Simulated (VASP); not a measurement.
# GeTePb2Se2 (P3m1) in VASP: a series of runs

The runs below take GeTePb2Se2 through single point, with BLYP, PBEsol, LDA.

Program: VASP 6.6.1. These are calculated values, not measurements. Logs are shortened: lines on timing, memory, paths and dates and some standing lists are left out, and cuts for length are marked.

## (1) The cell of the first run

The structure is trigonal, space group P3m1 (No. 156). The conventional cell has a = 4.321 Å, b = 4.321 Å, c = 10.834 Å, α = 90.00°, β = 90.00°, γ = 120.00°. Within 3.9 Å of Ge (site symmetry 3m) lie 3 Te at 2.93 Å and 3 Se at 3.00 Å. Te (site symmetry 3m) has 3 Ge at 2.93 Å and 3 Pb at 3.38 Å within 3.9 Å. Pb (site symmetry 3m) has 6 Se at 2.99 to 3.22 Å within 3.9 Å. Pb (site symmetry 3m) has 3 Se at 2.99 Å and 3 Te at 3.38 Å within 3.9 Å. Se (site symmetry 3m) has 3 Pb at 2.99 Å and 3 Ge at 3.00 Å within 3.9 Å. Se (site symmetry 3m) has 6 Pb at 2.99 to 3.22 Å within 3.9 Å.

## (2) Single point, BLYP

Input file INCAR:

```
AGGAC = 1.0
AGGAX = 1.0
ALDAC = 0.0
ALDAX = 1.0
ALGO = Normal
EDIFF = 1E-6
ENCUT = 500
GGA = B5
GGA_COMPAT = False
ISIF = 2
ISMEAR = 0
LASPH = True
LCHARG = False
LREAL = False
LWAVE = False
NBANDS = 39
NELM = 120
PREC = Accurate
SIGMA = 0.01
```

Input file KPOINTS:

```
k-points
0
Gamma
  6 6 2
```

Input file POSCAR:

```
GeTePb2Se2
1.0
    4.3205257600      0.0000000000      0.0000000000
   -2.1602628800      3.7416850700      0.0000000000
    0.0000000000      0.0000000000     10.8339230000
Ge Te Pb Se
1 1 2 2
Direct
    0.0000000000      0.0000000000      0.0062029996
    0.6666666691      0.3333333289      0.8646540002
    0.6666666691      0.3333333289      0.3133180003
    0.3333333296      0.6666666684      0.6542239999
    0.3333333296      0.6666666684      0.1603670000
    0.0000000000      0.0000000000      0.5012330003
```

Potentials or basis: VASP PAW PBE potentials, release 64 (Ge_d, Te, Pb_d, Se).

Run with:

```
> cat potpaw_PBE.64/Ge_d/POTCAR potpaw_PBE.64/Te/POTCAR potpaw_PBE.64/Pb_d/POTCAR potpaw_PBE.64/Se/POTCAR > POTCAR
> mpirun -np 1 vasp_std > vasp.out
```

OUTCAR:

```text
EDIFF = 1E-6
   ENCUT = 500
   GGA = B5
   ISIF = 2
   ISMEAR = 0
   LASPH = True
   LREAL = False
   NELM = 120
   PREC = Accurate

 ion  position               nearest neighbor table
   1  0.000  0.000  0.006-   2 2.93   2 2.93   2 2.93
   2  0.667  0.333  0.865-   1 2.93   1 2.93   1 2.93   4 3.38   4 3.38   4 3.38
   3  0.667  0.333  0.313-   5 2.99   5 2.99   5 2.99   6 3.22   6 3.22   6 3.22
   4  0.333  0.667  0.654-   6 2.99   6 2.99   6 2.99   2 3.38   2 3.38   2 3.38
   5  0.333  0.667  0.160-   3 2.99   3 2.99   3 2.99
   6  0.000  0.000  0.501-   4 2.99   4 2.99   4 2.99   3 3.22   3 3.22   3 3.22

  LATTYP: Found a hexagonal cell.
 ALAT       =     4.3205257600
 C/A-ratio  =     2.5075473685

  Lattice vectors:

 A1 = (   4.3205257600,   0.0000000000,   0.0000000000)
 A2 = (  -2.1602628800,   3.7416850700,   0.0000000000)
 A3 = (   0.0000000000,   0.0000000000,  10.8339230000)

Analysis of symmetry for initial positions (statically):
=====================================================================
 Subroutine PRICEL returns:
 Original cell was already a primitive cell.

 Routine SETGRP: Setting up the symmetry group for a
 hexagonal supercell.

 Subroutine GETGRP returns: Found  6 space group operations
 (whereof  6 operations were pure point group operations)
 out of a pool of 24 trial point group operations.

The static configuration has the point symmetry C_3v.

Analysis of symmetry for dynamics (positions and initial velocities):
=====================================================================
 Subroutine PRICEL returns:
 Original cell was already a primitive cell.

 Routine SETGRP: Setting up the symmetry group for a
 hexagonal supercell.

 Subroutine GETGRP returns: Found  6 space group operations
 (whereof  6 operations were pure point group operations)
 out of a pool of 24 trial point group operations.

The dynamic configuration has the point symmetry C_3v.

 Subroutine INISYM returns: Found  6 space group operations
 (whereof  6 operations are pure point group operations),
 and found     1 'primitive' translations

[... 85 lines left out ...]
   ISPIN  =      1    spin polarized calculation?
   LNONCOLLINEAR =      F non collinear calculations
   LSORBIT =      F    spin-orbit coupling
   LASPH  =      T    aspherical Exc in radial PAW
   ENCUT  =  500.0 eV  36.75 Ry    6.06 a.u.   7.88  7.88 19.75*2*pi/ulx,y,z
   NELM   =    120;   NELMIN=  2; NELMDL= -5     # of ELM steps
   EDIFF  = 0.1E-05   stopping-criterion for ELM
   LREAL  =      F    real-space projection
   EDIFFG = 0.1E-04   stopping-criterion for IOM
   NSW    =      0    number of steps for IOM
   IBRION =     -1    ionic relax: 0-MD 1-quasi-New 2-CG
   NFREE  =      0    steps in history (QN), initial steepest desc. (CG)
   ISIF   =      2    stress and relaxation
   ISYM   =      2    0-nonsym 1-usesym 2-fastsym
   POTIM  = 0.5000    time-step for ionic-motion
   TEBEG  =    0.0;   TEEND  =   0.0 temperature during run
   PSTRESS=    0.0 pullay stress
   NELECT =      60.0000    total number of electrons
   NUPDOWN=      -1.0000    fix difference up-down
   EMIN   =  10.00;   EMAX   =-10.00  energy-range for DOS
   EFERMI =   0.00;   METHOD = LEGACY
   ISMEAR =     0;   SIGMA  =   0.01  broadening in eV -4-tet -1-fermi 0-gaus
   EFERMI_NEDOS =   21; number of points for ismear=-14 and -15
   IALGO  =     38    algorithm
   IMIX   =      4    mixing-type and parameters
     AMIX     =   0.40;   BMIX     =  1.00
     AMIX_MAG =   1.60;   BMIX_MAG =  1.00
  volume/ion in A,a.u.               =      29.19       196.99
  Fermi-wavevector in a.u.,A,eV,Ry     =   1.145501  2.164683 17.853184  1.312172
  Thomas-Fermi vector in A             =   2.282189
   LORBIT       =      0    0 simple, 1 ext, 2 COOP (PROOUT), +10 PAW based schemes
   GGA     = B5    functional components
   LHFCALC =     F    Hartree Fock is set to
   AEXX    =    0.0000 exact exchange contribution
   IVDW    =     0    specifies the selected vdW correction
   LEPSILON=     F    determine dielectric tensor
   LRPA    =     F    only Hartree local field effects (RPA)
 non-spin polarized calculation
 Gauss-broadening in eV      SIGMA  =   0.01
  energy-cutoff  :      500.00
  volume of cell :      175.14
 maximum number of plane-waves:      4476
 NGX is ok and might be reduce to    32
   NGX = 15   NGY = 15   NGZ = 39

 number of electron      59.9999997 magnetization

 Free energy of the ion-electron system (eV)
  ---------------------------------------------------
  ext. energy  EPLUGINS =         0.00000000
  ---------------------------------------------------
  free energy    TOTEN  =       -20.54394309 eV

  energy without entropy =      -20.54394309  energy(sigma->0) =      -20.54394309

 E-fermi :   5.3024     XC(G=0):  -8.8515

 val. band max:        5.2134169887   @ k =   0.5000   0.0000   0.5000
 cond. band min:       5.8730153005   @ k =   0.5000   0.0000   0.5000
 fundamental gap:      0.6595983118
 Fermi energy:         5.3023670076

 k-point     1 :       0.0000    0.0000    0.0000
  band No.  band energies     occupation
      1     -19.3024      2.00000
      2     -19.3024      2.00000
      3     -19.2966      2.00000
      4     -19.2953      2.00000
      5     -19.2953      2.00000
      6     -11.5865      2.00000
[... 577 lines left out ...]
     38      10.1672      0.00000
     39      10.4599      0.00000

------------------------ aborting loop because EDIFF is reached ----------------------------------------

  FORCE on cell =-STRESS in cart. coord.  units (eV):
  Direction    XX          YY          ZZ          XY          YZ          ZX
  --------------------------------------------------------------------------------------
  -------------------------------------------------------------------------------------
  Total        4.3925319      4.3925319      4.3359353     -0.0000000      0.0000000      0.0000000
  in kB       40.1824055     40.1824056     39.6646657     -0.0000000      0.0000000      0.0000000
  external PRESSURE =      40.0098256 kB  Pullay stress =       0.0000000 kB

 VOLUME and BASIS-vectors are now :
 -----------------------------------------------------------------------------
  energy-cutoff  :      500.00
  volume of cell :      175.14
      direct lattice vectors                 reciprocal lattice vectors
     4.320525760  0.000000000  0.000000000     0.231453313  0.133629632  0.000000000
    -2.160262880  3.741685070  0.000000000     0.000000000  0.267259265  0.000000000
     0.000000000  0.000000000 10.833923000     0.000000000  0.000000000  0.092302668

 POSITION                                       TOTAL-FORCE (eV/Angst)
 -----------------------------------------------------------------------------------
      0.00000      0.00000      0.06720        -0.000000     -0.000000     -0.048338
      2.16026      1.24723      9.36759         0.000000     -0.000000     -0.126987
      2.16026      1.24723      3.39446        -0.000000      0.000000      0.025885
     -0.00000      2.49446      7.08781        -0.000000     -0.000000     -0.031679
     -0.00000      2.49446      1.73740         0.000000     -0.000000      0.136917
      0.00000      0.00000      5.43032        -0.000000     -0.000000      0.044202
 -----------------------------------------------------------------------------------
    total drift:                                0.000001      0.000010      0.001064

  FREE ENERGIE OF THE ION-ELECTRON SYSTEM (eV)
  ---------------------------------------------------
  free  energy   TOTEN  =       -20.5439430915 eV

  energy  without entropy=      -20.5439430915  energy(sigma->0) =      -20.54394309
```

OSZICAR:

```text
N       E                     dE             d eps       ncg     rms          rms(c)
DAV:   1     0.632138462548E+03    0.63214E+03   -0.26647E+04  1325   0.212E+03
DAV:   2     0.798864372753E+02   -0.55225E+03   -0.53310E+03  1099   0.636E+02
DAV:   3    -0.152553157054E+02   -0.95142E+02   -0.92480E+02  1384   0.204E+02
DAV:   4    -0.212010046880E+02   -0.59457E+01   -0.59153E+01  1281   0.542E+01
DAV:   5    -0.214266424735E+02   -0.22564E+00   -0.22557E+00  1438   0.113E+01    0.532E+00
DAV:   6    -0.205188194263E+02    0.90782E+00   -0.17139E+00  1528   0.893E+00    0.310E+00
DAV:   7    -0.205369804442E+02   -0.18161E-01   -0.54872E-01  1362   0.303E+00    0.173E+00
DAV:   8    -0.205426885801E+02   -0.57081E-02   -0.37648E-02  1358   0.137E+00    0.380E-01
DAV:   9    -0.205435995499E+02   -0.91097E-03   -0.69142E-03  1321   0.461E-01    0.147E-01
DAV:  10    -0.205438372098E+02   -0.23766E-03   -0.92346E-04  1407   0.162E-01    0.887E-02
DAV:  11    -0.205439305734E+02   -0.93364E-04   -0.14722E-04  1350   0.657E-02    0.296E-02
DAV:  12    -0.205439410307E+02   -0.10457E-04   -0.41821E-05  1469   0.460E-02    0.121E-02
DAV:  13    -0.205439427454E+02   -0.17147E-05   -0.13155E-05  1182   0.277E-02    0.391E-03
DAV:  14    -0.205439430915E+02   -0.34610E-06   -0.20549E-06   971   0.706E-03
   1 F= -.20543943E+02 E0= -.20543943E+02  d E =-.102182E-37
```

stdout:

```text
POSCAR found type information on POSCAR GeTePbSe
 POSCAR found :  4 types and       6 ions
 scaLAPACK will be used
 -----------------------------------------------------------------------------
|                                                                             |
|                                                                             |
|     You enforced a specific xc type in the INCAR file but a different       |
|     I HOPE YOU KNOW WHAT YOU ARE DOING!                                     |
|                                                                             |
 -----------------------------------------------------------------------------

 LDA part: xc-table for (Slater(with rela. corr.)+VWN5), standard interpolation
 POSCAR, INCAR and KPOINTS ok, starting setup
 FFT: planning ... GRIDC
 FFT: planning ... GRID_SOFT
 FFT: planning ... GRID
 WAVECAR not read
 entering main loop
```

Run time: 88 s. Hardware: 1 thread of Intel Xeon Platinum 8488C (Sapphire Rapids), shared host; peak memory 0.32 GiB.

What came out:

```yaml
Free_energy: -20.5439 eV
Pressure: 4.0 GPa
Largest_force: 0.137 eV/Å
Band_gap_on_the_k_mesh: 0.66 eV, direct
```

Forces on the atoms (eV/Å):
```
Ge   0.000  0.000 -0.048
Te   0.000  0.000 -0.127
Pb   0.000  0.000  0.026
Pb   0.000  0.000 -0.032
Se   0.000  0.000  0.137
Se   0.000  0.000  0.044
```

Levels at points of the mesh, in eV from the valence-band top:
| k point | band 28 | band 29 | band 30 | band 31 | band 32 | band 33 |
| --- | --- | --- | --- | --- | --- | --- |
| (0.00, 0.00, 0.00) | -1.04 | -0.61 | -0.33 | 1.38 | 1.87 | 1.87 |
| (0.50, 0.00, 0.00) | -1.61 | -1.32 | -1.20 | 2.01 | 2.12 | 2.55 |
| (0.00, 0.00, 0.50) | -1.00 | -0.91 | -0.09 | 0.93 | 1.57 | 1.57 |
| (0.50, 0.00, 0.50) | -1.21 | -1.20 | 0.00 | 0.66 | 1.47 | 1.67 |

Caveat: the PAW data sets were made with another functional, which shifts forces and pressure a little; spin-orbit coupling is left out, which moves the levels of the heavy elements. A k mesh can miss the band edges.

## (3) Single point, PBEsol

Input file INCAR:

```
PREC     = Accurate       # precision mode
ENCUT    = 500            # plane-wave cutoff, eV
EDIFF    = 1E-6           # SCF threshold, eV
ISMEAR   = 0              # smearing method
SIGMA    = 0.01           # smearing width, eV
LREAL    = False          # projectors in reciprocal space
LASPH    = True           # aspherical terms in the spheres
NELM     = 120            # most SCF steps
ALGO     = Normal         # electronic algorithm
ISIF     = 2              # what is computed and relaxed
LWAVE    = False          # write WAVECAR
LCHARG   = True           # write CHGCAR
GGA      = PS             # functional
LELF     = True           # ELF
LVHAR    = True         
NBANDS   = 39             # bands
GGA_COMPAT= False
```

Input file KPOINTS:

```
Automatic mesh
0
Gamma
  6 6 2
```

POSCAR is that of step 2.

Potentials or basis: VASP PAW PBE potentials, release 64 (Ge_d, Te, Pb_d, Se).

Run with:

```
> cat potpaw_PBE.64/Ge_d/POTCAR potpaw_PBE.64/Te/POTCAR potpaw_PBE.64/Pb_d/POTCAR potpaw_PBE.64/Se/POTCAR > POTCAR
> mpirun -np 1 vasp_std > vasp.out
```

Run time: 62 s. Hardware: 1 thread of Intel Xeon Platinum 8488C (Sapphire Rapids), shared host; peak memory 0.32 GiB.

Results (log left out):

```
Free energy            : -26.2858 eV
Pressure               : -2.4 GPa
Largest force          : 0.100 eV/Å
Band gap on the k mesh : 0.50 eV, direct
```

Forces in eV/Å, atoms in the order of the input:
```
Ge   0.000  0.000 -0.045
Te   0.000  0.000  0.015
Pb   0.000  0.000 -0.058
Pb   0.000  0.000 -0.100
Se   0.000  0.000  0.091
Se   0.000  0.000  0.097
```

Levels at points of the mesh, in eV from the valence-band top:
```tsv
k point	band 26	band 27	band 28	band 29	band 30	band 31	band 32	band 33	band 34	band 35
(0.00, 0.00, 0.00)	-1.43	-1.04	-1.04	-0.63	-0.34	1.28	1.84	1.84	1.85	2.47
(0.50, 0.00, 0.00)	-2.41	-2.09	-1.63	-1.35	-1.23	1.91	2.03	2.56	2.81	3.07
(0.00, 0.00, 0.50)	-1.39	-1.01	-1.01	-0.91	-0.12	0.82	1.55	1.55	2.71	3.29
(0.50, 0.00, 0.50)	-2.50	-2.42	-1.23	-1.22	0.00	0.50	1.44	1.66	3.50	3.78
```

Caveat: the PAW data sets were made with another functional, which shifts forces and pressure a little; spin-orbit coupling is left out, which moves the levels of the heavy elements. A k mesh can miss the band edges.

## (4) Single point, LDA

Input file INCAR:

```
SYSTEM = GeTePb2Se2
ALGO = Normal ; EDIFF = 1E-6
ENCUT = 500 ; GGA = CA
GGA_COMPAT = .False. ; ISIF = 2
ISMEAR = 0 ; LASPH = .True.
LCHARG = .False. ; LREAL = .False.
LWAVE = .False. ; NBANDS = 39
NELM = 120 ; PREC = Accurate
SIGMA = 0.01
```

Input file KPOINTS:

```
k-points
0
Gamma
  6 6 2
  0 0 0
```

POSCAR is that of step 3.

Potentials or basis: VASP PAW LDA potentials, release 64 (Ge_d, Te, Pb_d, Se).

Run with:

```
> cat potpaw_LDA.64/Ge_d/POTCAR potpaw_LDA.64/Te/POTCAR potpaw_LDA.64/Pb_d/POTCAR potpaw_LDA.64/Se/POTCAR > POTCAR
> mpirun -np 1 vasp_std > vasp.out
```

Wall time 56 s (1 thread of Intel Xeon Platinum 8488C (Sapphire Rapids), shared host); peak memory 0.28 GiB.

It converged, with:

| Quantity | Value |
| --- | --- |
| Free energy | -27.8022 eV |
| Pressure | -3.7 GPa |
| Largest force | 0.151 eV/Å |
| Band gap on the k mesh | 0.48 eV, direct |

Forces in eV/Å, atoms in the order of the input:
```
Ge   0.000  0.000 -0.079
Te   0.000  0.000  0.030
Pb   0.000  0.000 -0.089
Pb   0.000  0.000 -0.146
Se   0.000  0.000  0.151
Se   0.000  0.000  0.133
```

Levels at points of the mesh, in eV from the valence-band top:
```
           k point  band 26  band 27  band 28  band 29  band 30  band 31  band 32  band 33  band 34  band 35
(0.00, 0.00, 0.00)    -1.40    -1.02    -1.02    -0.65    -0.34     1.28     1.82     1.83     1.83     2.44
(0.50, 0.00, 0.00)    -2.40    -2.07    -1.61    -1.34    -1.24     1.89     2.02     2.54     2.78     3.05
(0.00, 0.00, 0.50)    -1.39    -0.99    -0.99    -0.90    -0.13     0.81     1.53     1.53     2.69     3.26
(0.50, 0.00, 0.50)    -2.49    -2.40    -1.20    -1.19     0.00     0.48     1.42     1.64     3.51     3.78
```

Caveat: spin-orbit coupling is left out, which moves the levels of the heavy elements.

## (5) Summary

```csv
level,potentials or basis,gap on the mesh (eV),pressure (GPa),largest force (eV/Å)
BLYP,"VASP PAW PBE potentials, release 64 (Ge_d, Te, Pb_d, Se)",0.66,4.0,0.14
PBEsol,"VASP PAW PBE potentials, release 64 (Ge_d, Te, Pb_d, Se)",0.50,-2.4,0.10
LDA,"VASP PAW LDA potentials, release 64 (Ge_d, Te, Pb_d, Se)",0.48,-3.7,0.15
```

Alike in all rows: task single point; no spin polarisation; cell as given; k mesh 6 × 6 × 2; cutoff (eV) 500; smearing gaussian 0.01 eV.

Caveats: spin-orbit coupling is left out, which moves the levels of the heavy elements; the PAW data sets were made with another functional, which shifts forces and pressure a little (some runs).

Total energies depend on the potentials used, so only differences within one code and one set of settings carry meaning.
